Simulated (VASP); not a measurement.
# SrEuMgWO6 in VASP: single point with PBEsol

Aim: the single point of SrEuMgWO6 with PBEsol.

Everything below comes from runs of VASP 6.6.1. Logs are shortened: lines on timing, memory, paths and dates and some standing lists are left out, and cuts for length are marked.

### 1 The cell of the first run

The cell holds a disordered packing, 10 atoms: a = 5.391 Å, b = 5.391 Å, c = 5.391 Å, α = 90.00°, β = 90.00°, γ = 90.00°.

### 2 Single point, PBEsol, collinear spin, ferromagnetic start

INCAR

```
SYSTEM = SrEuMgWO6
  PREC = Accurate
  ENCUT = 520
  EDIFF = 1E-7
  ISMEAR = 0
  SIGMA = 0.05
  LREAL = .FALSE.
  LASPH = .TRUE.
  NELM = 150
  ALGO = Normal
  ISIF = 2
  LWAVE = .FALSE.
  LCHARG = .FALSE.
  ISPIN = 2
  MAGMOM = 7.35 0 0 0 0 0 0 0 0 0
  LORBIT = 11
  LMAXMIX = 6
  GGA = PS
  NBANDS = 54
```

KPOINTS

```
Automatic mesh
0
G
  1 1 1
  0 0 0
```

POSCAR

```
SrEuMgWO6
1.0
    5.3909844980      0.0000000000      0.0000000000
    0.0000000000      5.3909844980      0.0000000000
    0.0000000000      0.0000000000      5.3909844980
Eu Mg O Sr W
1 1 6 1 1
Direct
    0.3363016874      0.9534153543      0.8431269858
    0.7756374524      0.9090253132      0.3840354807
    0.5121355001      0.0395080859      0.1871001657
    0.0473478017      0.7176406773      0.5498305553
    0.6037285362      0.6970345348      0.6448529015
    0.7283318494      0.2161041237      0.6196256550
    0.8319605454      0.5683296208      0.0861222408
    0.1748253362      0.3387130764      0.7853510900
    0.3736306196      0.4289602143      0.3583442556
    0.8644234368      0.4916907727      0.7620529586
```

Potentials or basis: VASP PAW PBE potentials, release 64 (Eu, Mg, O, Sr_sv, W_sv).

The run is started by

```
cat potpaw_PBE.64/Eu/POTCAR potpaw_PBE.64/Mg/POTCAR potpaw_PBE.64/O/POTCAR potpaw_PBE.64/Sr_sv/POTCAR potpaw_PBE.64/W_sv/POTCAR > POTCAR
mpirun -np 1 vasp_gam > vasp.out
```

OUTCAR:

```text
SYSTEM = SrEuMgWO6
   PREC = Accurate
   ENCUT = 520
   EDIFF = 1E-7
   ISMEAR = 0
   LREAL = .FALSE.
   LASPH = .TRUE.
   NELM = 150
   ISIF = 2
   ISPIN = 2
   LORBIT = 11
   GGA = PS

 ion  position               nearest neighbor table
   1  0.336  0.953  0.843-   3 2.13   5 2.27   8 2.27   4 2.56   2 3.43   9 3.67   9 3.79   9 3.86
                             9 3.97
   2  0.776  0.909  0.384-   3 1.91   4 2.00   5 2.04   6 2.10   7 2.46  10 3.07   9 3.38   1 3.43
                             9 3.55   9 4.14   9 4.27
   3  0.512  0.040  0.187-   2 1.91   1 2.13   9 2.41   9 3.50
   4  0.047  0.718  0.550-  10 1.94   2 2.00   1 2.56   9 2.57
   5  0.604  0.697  0.645-  10 1.90   2 2.04   1 2.27   9 2.45
   6  0.728  0.216  0.620-  10 1.83   2 2.10   9 2.64
   7  0.832  0.568  0.086-  10 1.80   2 2.46   9 2.97   9 3.35
   8  0.175  0.339  0.785-  10 1.87   1 2.27   9 2.59   9 3.31
   9  0.374  0.429  0.358-   3 2.41   5 2.45   4 2.57   8 2.59   6 2.64   7 2.97   8 3.31   7 3.35
                             2 3.38  10 3.44   3 3.50  10 3.52   2 3.55   1 3.67   1 3.79   1 3.86
  10  0.864  0.492  0.762-   7 1.80   6 1.83   8 1.87   5 1.90   4 1.94   2 3.07   9 3.44   9 3.52
                             9 4.18   9 4.24

  LATTYP: Found a simple cubic cell.
 ALAT       =     5.3909844980

  Lattice vectors:

 A1 = (   5.3909844980,   0.0000000000,   0.0000000000)
 A2 = (   0.0000000000,   5.3909844980,   0.0000000000)
 A3 = (   0.0000000000,   0.0000000000,   5.3909844980)

Analysis of symmetry for initial positions (statically):
=====================================================================
 Subroutine PRICEL returns:
 Original cell was already a primitive cell.

 Routine SETGRP: Setting up the symmetry group for a
 simple cubic supercell.

 Subroutine GETGRP returns: Found  1 space group operations
 (whereof  1 operations were pure point group operations)
 out of a pool of 48 trial point group operations.

The static configuration has the point symmetry C_1 .

Analysis of symmetry for dynamics (positions and initial velocities):
=====================================================================
 Subroutine PRICEL returns:
 Original cell was already a primitive cell.

 Routine SETGRP: Setting up the symmetry group for a
 simple cubic supercell.

 Subroutine GETGRP returns: Found  1 space group operations
 (whereof  1 operations were pure point group operations)
 out of a pool of 48 trial point group operations.

The dynamic configuration has the point symmetry C_1 .

Analysis of structural, dynamic, and magnetic symmetry:
=====================================================================
 Subroutine PRICEL returns:
 Original cell was already a primitive cell.

 Routine SETGRP: Setting up the symmetry group for a
 simple cubic supercell.

 Subroutine GETGRP returns: Found  1 space group operations
 (whereof  1 operations were pure point group operations)
 out of a pool of 48 trial point group operations.

The overall configuration has the point symmetry C_1 .

 Subroutine INISYM returns: Found  1 space group operations
 (whereof  1 operations are pure point group operations),
 and found     1 'primitive' translations

----------------------------------------------------------------------------------------

                                     Primitive cell

  volume of cell :     156.6766

  direct lattice vectors                    reciprocal lattice vectors
     5.390984498  0.000000000  0.000000000     0.185494876  0.000000000  0.000000000
     0.000000000  5.390984498  0.000000000     0.000000000  0.185494876  0.000000000
     0.000000000  0.000000000  5.390984498     0.000000000  0.000000000  0.185494876

  length of vectors
[... 63 lines left out ...]
   NGXF,Y,Z  is equivalent  to a cutoff of  24.67, 24.67, 24.67 a.u.
 SYSTEM =  SrEuMgWO6
   PREC   = accura    normal or accurate (medium, high low for compatibility)
   ISTART =      0    job   : 0-new  1-cont  2-samecut
   ICHARG =      2    charge: 1-file 2-atom 10-const
   ISPIN  =      2    spin polarized calculation?
   LNONCOLLINEAR =      F non collinear calculations
   LSORBIT =      F    spin-orbit coupling
   LASPH  =      T    aspherical Exc in radial PAW
   ENCUT  =  520.0 eV  38.22 Ry    6.18 a.u.  10.02 10.02 10.02*2*pi/ulx,y,z
   NELM   =    150;   NELMIN=  2; NELMDL= -5     # of ELM steps
   EDIFF  = 0.1E-06   stopping-criterion for ELM
   LREAL  =      F    real-space projection
   EDIFFG = 0.1E-05   stopping-criterion for IOM
   NSW    =      0    number of steps for IOM
   IBRION =     -1    ionic relax: 0-MD 1-quasi-New 2-CG
   NFREE  =      0    steps in history (QN), initial steepest desc. (CG)
   ISIF   =      2    stress and relaxation
   ISYM   =      2    0-nonsym 1-usesym 2-fastsym
   POTIM  = 0.5000    time-step for ionic-motion
   TEBEG  =    0.0;   TEEND  =   0.0 temperature during run
   PSTRESS=    0.0 pullay stress
   NELECT =      79.0000    total number of electrons
   NUPDOWN=      -1.0000    fix difference up-down
   EMIN   =  10.00;   EMAX   =-10.00  energy-range for DOS
   EFERMI =   0.00;   METHOD = LEGACY
   ISMEAR =     0;   SIGMA  =   0.05  broadening in eV -4-tet -1-fermi 0-gaus
   EFERMI_NEDOS =   21; number of points for ismear=-14 and -15
   IALGO  =     38    algorithm
   IMIX   =      4    mixing-type and parameters
     AMIX     =   0.40;   BMIX     =  1.00
     AMIX_MAG =   1.60;   BMIX_MAG =  1.00
  volume/ion in A,a.u.               =      15.67       105.73
  Fermi-wavevector in a.u.,A,eV,Ry     =   1.303014  2.462340 23.100593  1.697846
  Thomas-Fermi vector in A             =   2.434044
   LORBIT       =     11    0 simple, 1 ext, 2 COOP (PROOUT), +10 PAW based schemes
   GGA     = PS    functional components
   LHFCALC =     F    Hartree Fock is set to
   AEXX    =    0.0000 exact exchange contribution
   IVDW    =     0    specifies the selected vdW correction
   LEPSILON=     F    determine dielectric tensor
   LRPA    =     F    only Hartree local field effects (RPA)
 spin polarized calculation
 Gauss-broadening in eV      SIGMA  =   0.05
  energy-cutoff  :      520.00
  volume of cell :      156.68
 maximum number of plane-waves:      2085
   NGX = 21   NGY = 21   NGZ = 21

 number of electron      78.9999997 magnetization       6.9997964

 Free energy of the ion-electron system (eV)
  ---------------------------------------------------
  ext. energy  EPLUGINS =         0.00000000
  ---------------------------------------------------
  free energy    TOTEN  =       -85.21494211 eV

  energy without entropy =      -85.21486080  energy(sigma->0) =      -85.21490145

 E-fermi :   3.9220     XC(G=0):  -9.9406

 val. band max:        3.8010113589   @ k =   0.0000   0.0000   0.0000
 cond. band min:       4.0428872389   @ k =   0.0000   0.0000   0.0000
 fundamental gap:      0.2418758800
 Fermi energy:         3.9219585527

 spin component 1

 k-point     1 :       0.0000    0.0000    0.0000
  band No.  band energies     occupation
      1     -72.7322      1.00000
      2     -37.2230      1.00000
      3     -37.1689      1.00000
      4     -37.0981      1.00000
      5     -37.0425      1.00000
      6     -31.1668      1.00000
[... 43 lines left out ...]
     50       7.5729      0.00000
     51       8.0426      0.00000
 Fermi energy:         3.9219585527

 spin component 2

 k-point     1 :       0.0000    0.0000    0.0000
  band No.  band energies     occupation
      1     -72.6930      1.00000
      2     -37.1310      1.00000
      3     -37.0415      1.00000
      4     -36.9829      1.00000
      5     -34.2915      1.00000
      6     -31.1548      1.00000
[... 43 lines left out ...]
     50       8.4171      0.00000
     51       8.6396      0.00000
 [bands above 51 left out]

------------------------ aborting loop because EDIFF is reached ----------------------------------------

  FORCE on cell =-STRESS in cart. coord.  units (eV):
  Direction    XX          YY          ZZ          XY          YZ          ZX
  --------------------------------------------------------------------------------------
  -------------------------------------------------------------------------------------
  Total        4.4515956      0.0948270     -1.0661900      1.6750329     -1.8793453      0.8871860
  in kB       45.5220737      0.9697020    -10.9028726     17.1289082    -19.2182093      9.0723756
  external PRESSURE =      11.8629677 kB  Pullay stress =       0.0000000 kB

 VOLUME and BASIS-vectors are now :
 -----------------------------------------------------------------------------
  energy-cutoff  :      520.00
  volume of cell :      156.68
      direct lattice vectors                 reciprocal lattice vectors
     5.390984498  0.000000000  0.000000000     0.185494876  0.000000000  0.000000000
     0.000000000  5.390984498  0.000000000     0.000000000  0.185494876  0.000000000
     0.000000000  0.000000000  5.390984498     0.000000000  0.000000000  0.185494876

 POSITION                                       TOTAL-FORCE (eV/Angst)
 -----------------------------------------------------------------------------------
      1.81300      5.13985      4.54528        -0.015000      0.006568     -0.029021
      4.18145      4.90054      2.07033         0.004073      0.001300      0.015909
      2.76091      0.21299      1.00865         0.036301     -0.055632     -0.007188
      0.25525      3.86879      2.96413         0.084587      0.159051     -0.109001
      3.25469      3.75770      3.47639        -0.140667      0.130596     -0.039080
      3.92643      1.16501      3.34039        -0.126399     -0.313038     -0.158574
      4.48509      3.06386      0.46428        -0.035280      0.090806      0.376236
      0.94248      1.82600      4.23382         0.209051     -0.120973      0.045987
      2.01424      2.31252      1.93183        -0.021324      0.028929     -0.038045
      4.66009      2.65070      4.10822         0.004658      0.072393     -0.057223
 -----------------------------------------------------------------------------------
    total drift:                                0.001411      0.000518     -0.000950

  FREE ENERGIE OF THE ION-ELECTRON SYSTEM (eV)
  ---------------------------------------------------
  free  energy   TOTEN  =       -85.2149421126 eV

  energy  without entropy=      -85.2148607968  energy(sigma->0) =      -85.21490145

 total charge

# of ion       s       p       d       f       tot
--------------------------------------------------
    1        2.039   5.738   0.486   6.524  14.788
    2        0.148   0.169   0.074   0.000   0.391
    3        1.557   3.453   0.000   0.000   5.010
    4        1.557   3.484   0.000   0.000   5.041
    5        1.559   3.541   0.000   0.000   5.100
    6        1.563   3.478   0.000   0.000   5.041
    7        1.575   3.413   0.000   0.000   4.988
    8        1.564   3.475   0.000   0.000   5.038
    9        1.995   5.766   0.237   0.000   7.998
   10        2.428   6.538   3.274   0.000  12.239
--------------------------------------------------
tot         15.986  39.054   4.071   6.524  65.635

 magnetization (x)

# of ion       s       p       d       f       tot
--------------------------------------------------
    1        0.002  -0.098   0.070   6.409   6.382
    2        0.004   0.002   0.001   0.000   0.007
    3        0.001  -0.043   0.000   0.000  -0.041
    4        0.005  -0.005   0.000   0.000  -0.000
    5       -0.001  -0.018   0.000   0.000  -0.019
    6        0.003  -0.003   0.000   0.000   0.000
    7        0.006  -0.001   0.000   0.000   0.005
    8        0.001  -0.021   0.000   0.000  -0.019
    9        0.007   0.001   0.008   0.000   0.016
   10        0.004   0.001   0.073   0.000   0.079
--------------------------------------------------
tot          0.033  -0.184   0.152   6.409   6.410
```

Run time: 4.7 min. Hardware: 1 thread of Intel Xeon 8259CL, shared host; peak memory 0.31 GiB.

What came out:

```
Free energy                                           : -85.2149 eV
Pressure                                              : 1.2 GPa
Largest force                                         : 0.389 eV/Å
Net moment                                            : 7.00 μB per cell
Site moments                                          : Eu +6.38; Mg +0.01; O -0.04, -0.00, -0.02, +0.00, +0.01 (each value once); Sr +0.02; W +0.08 μB
Valence electrons inside the program's atomic spheres : Eu 14.79; Mg 0.39; O 5.01, 5.04, 5.10, 4.99 (each value once); Sr 8.00; W 12.24
```

Forces on the atoms (eV/Å):
```
Eu  -0.015  0.007 -0.029
Mg   0.004  0.001  0.016
O    0.036 -0.056 -0.007
O    0.085  0.159 -0.109
O   -0.141  0.131 -0.039
O   -0.126 -0.313 -0.159
O   -0.035  0.091  0.376
O    0.209 -0.121  0.046
Sr  -0.021  0.029 -0.038
W    0.005  0.072 -0.057
```

Stress tensor (GPa, compression positive):
```
 4.55  1.71  0.91
 1.71  0.10 -1.92
 0.91 -1.92 -1.09
```

Levels at points of the mesh, in eV from the Fermi level:
Spin up:
| k point | band 41 | band 42 | band 43 | band 44 | band 45 | band 46 |
| --- | --- | --- | --- | --- | --- | --- |
| (0.00, 0.00, 0.00) | -0.30 | -0.17 | -0.12 | 0.12 | 0.95 | 1.50 |
Spin down:
| k point | band 34 | band 35 | band 36 | band 37 | band 38 | band 39 |
| --- | --- | --- | --- | --- | --- | --- |
| (0.00, 0.00, 0.00) | -3.06 | -2.95 | -2.71 | 0.42 | 0.98 | 1.54 |

Caveat: the k points lie up to 1.17 Å⁻¹ apart; the PAW data sets were made with another functional, which shifts forces and pressure a little; spin-orbit coupling is left out, which moves the levels of the heavy elements; semilocal functionals describe open f shells poorly, which spoils levels, moments and volumes. The state reached can hang on the start; a lower one may exist.
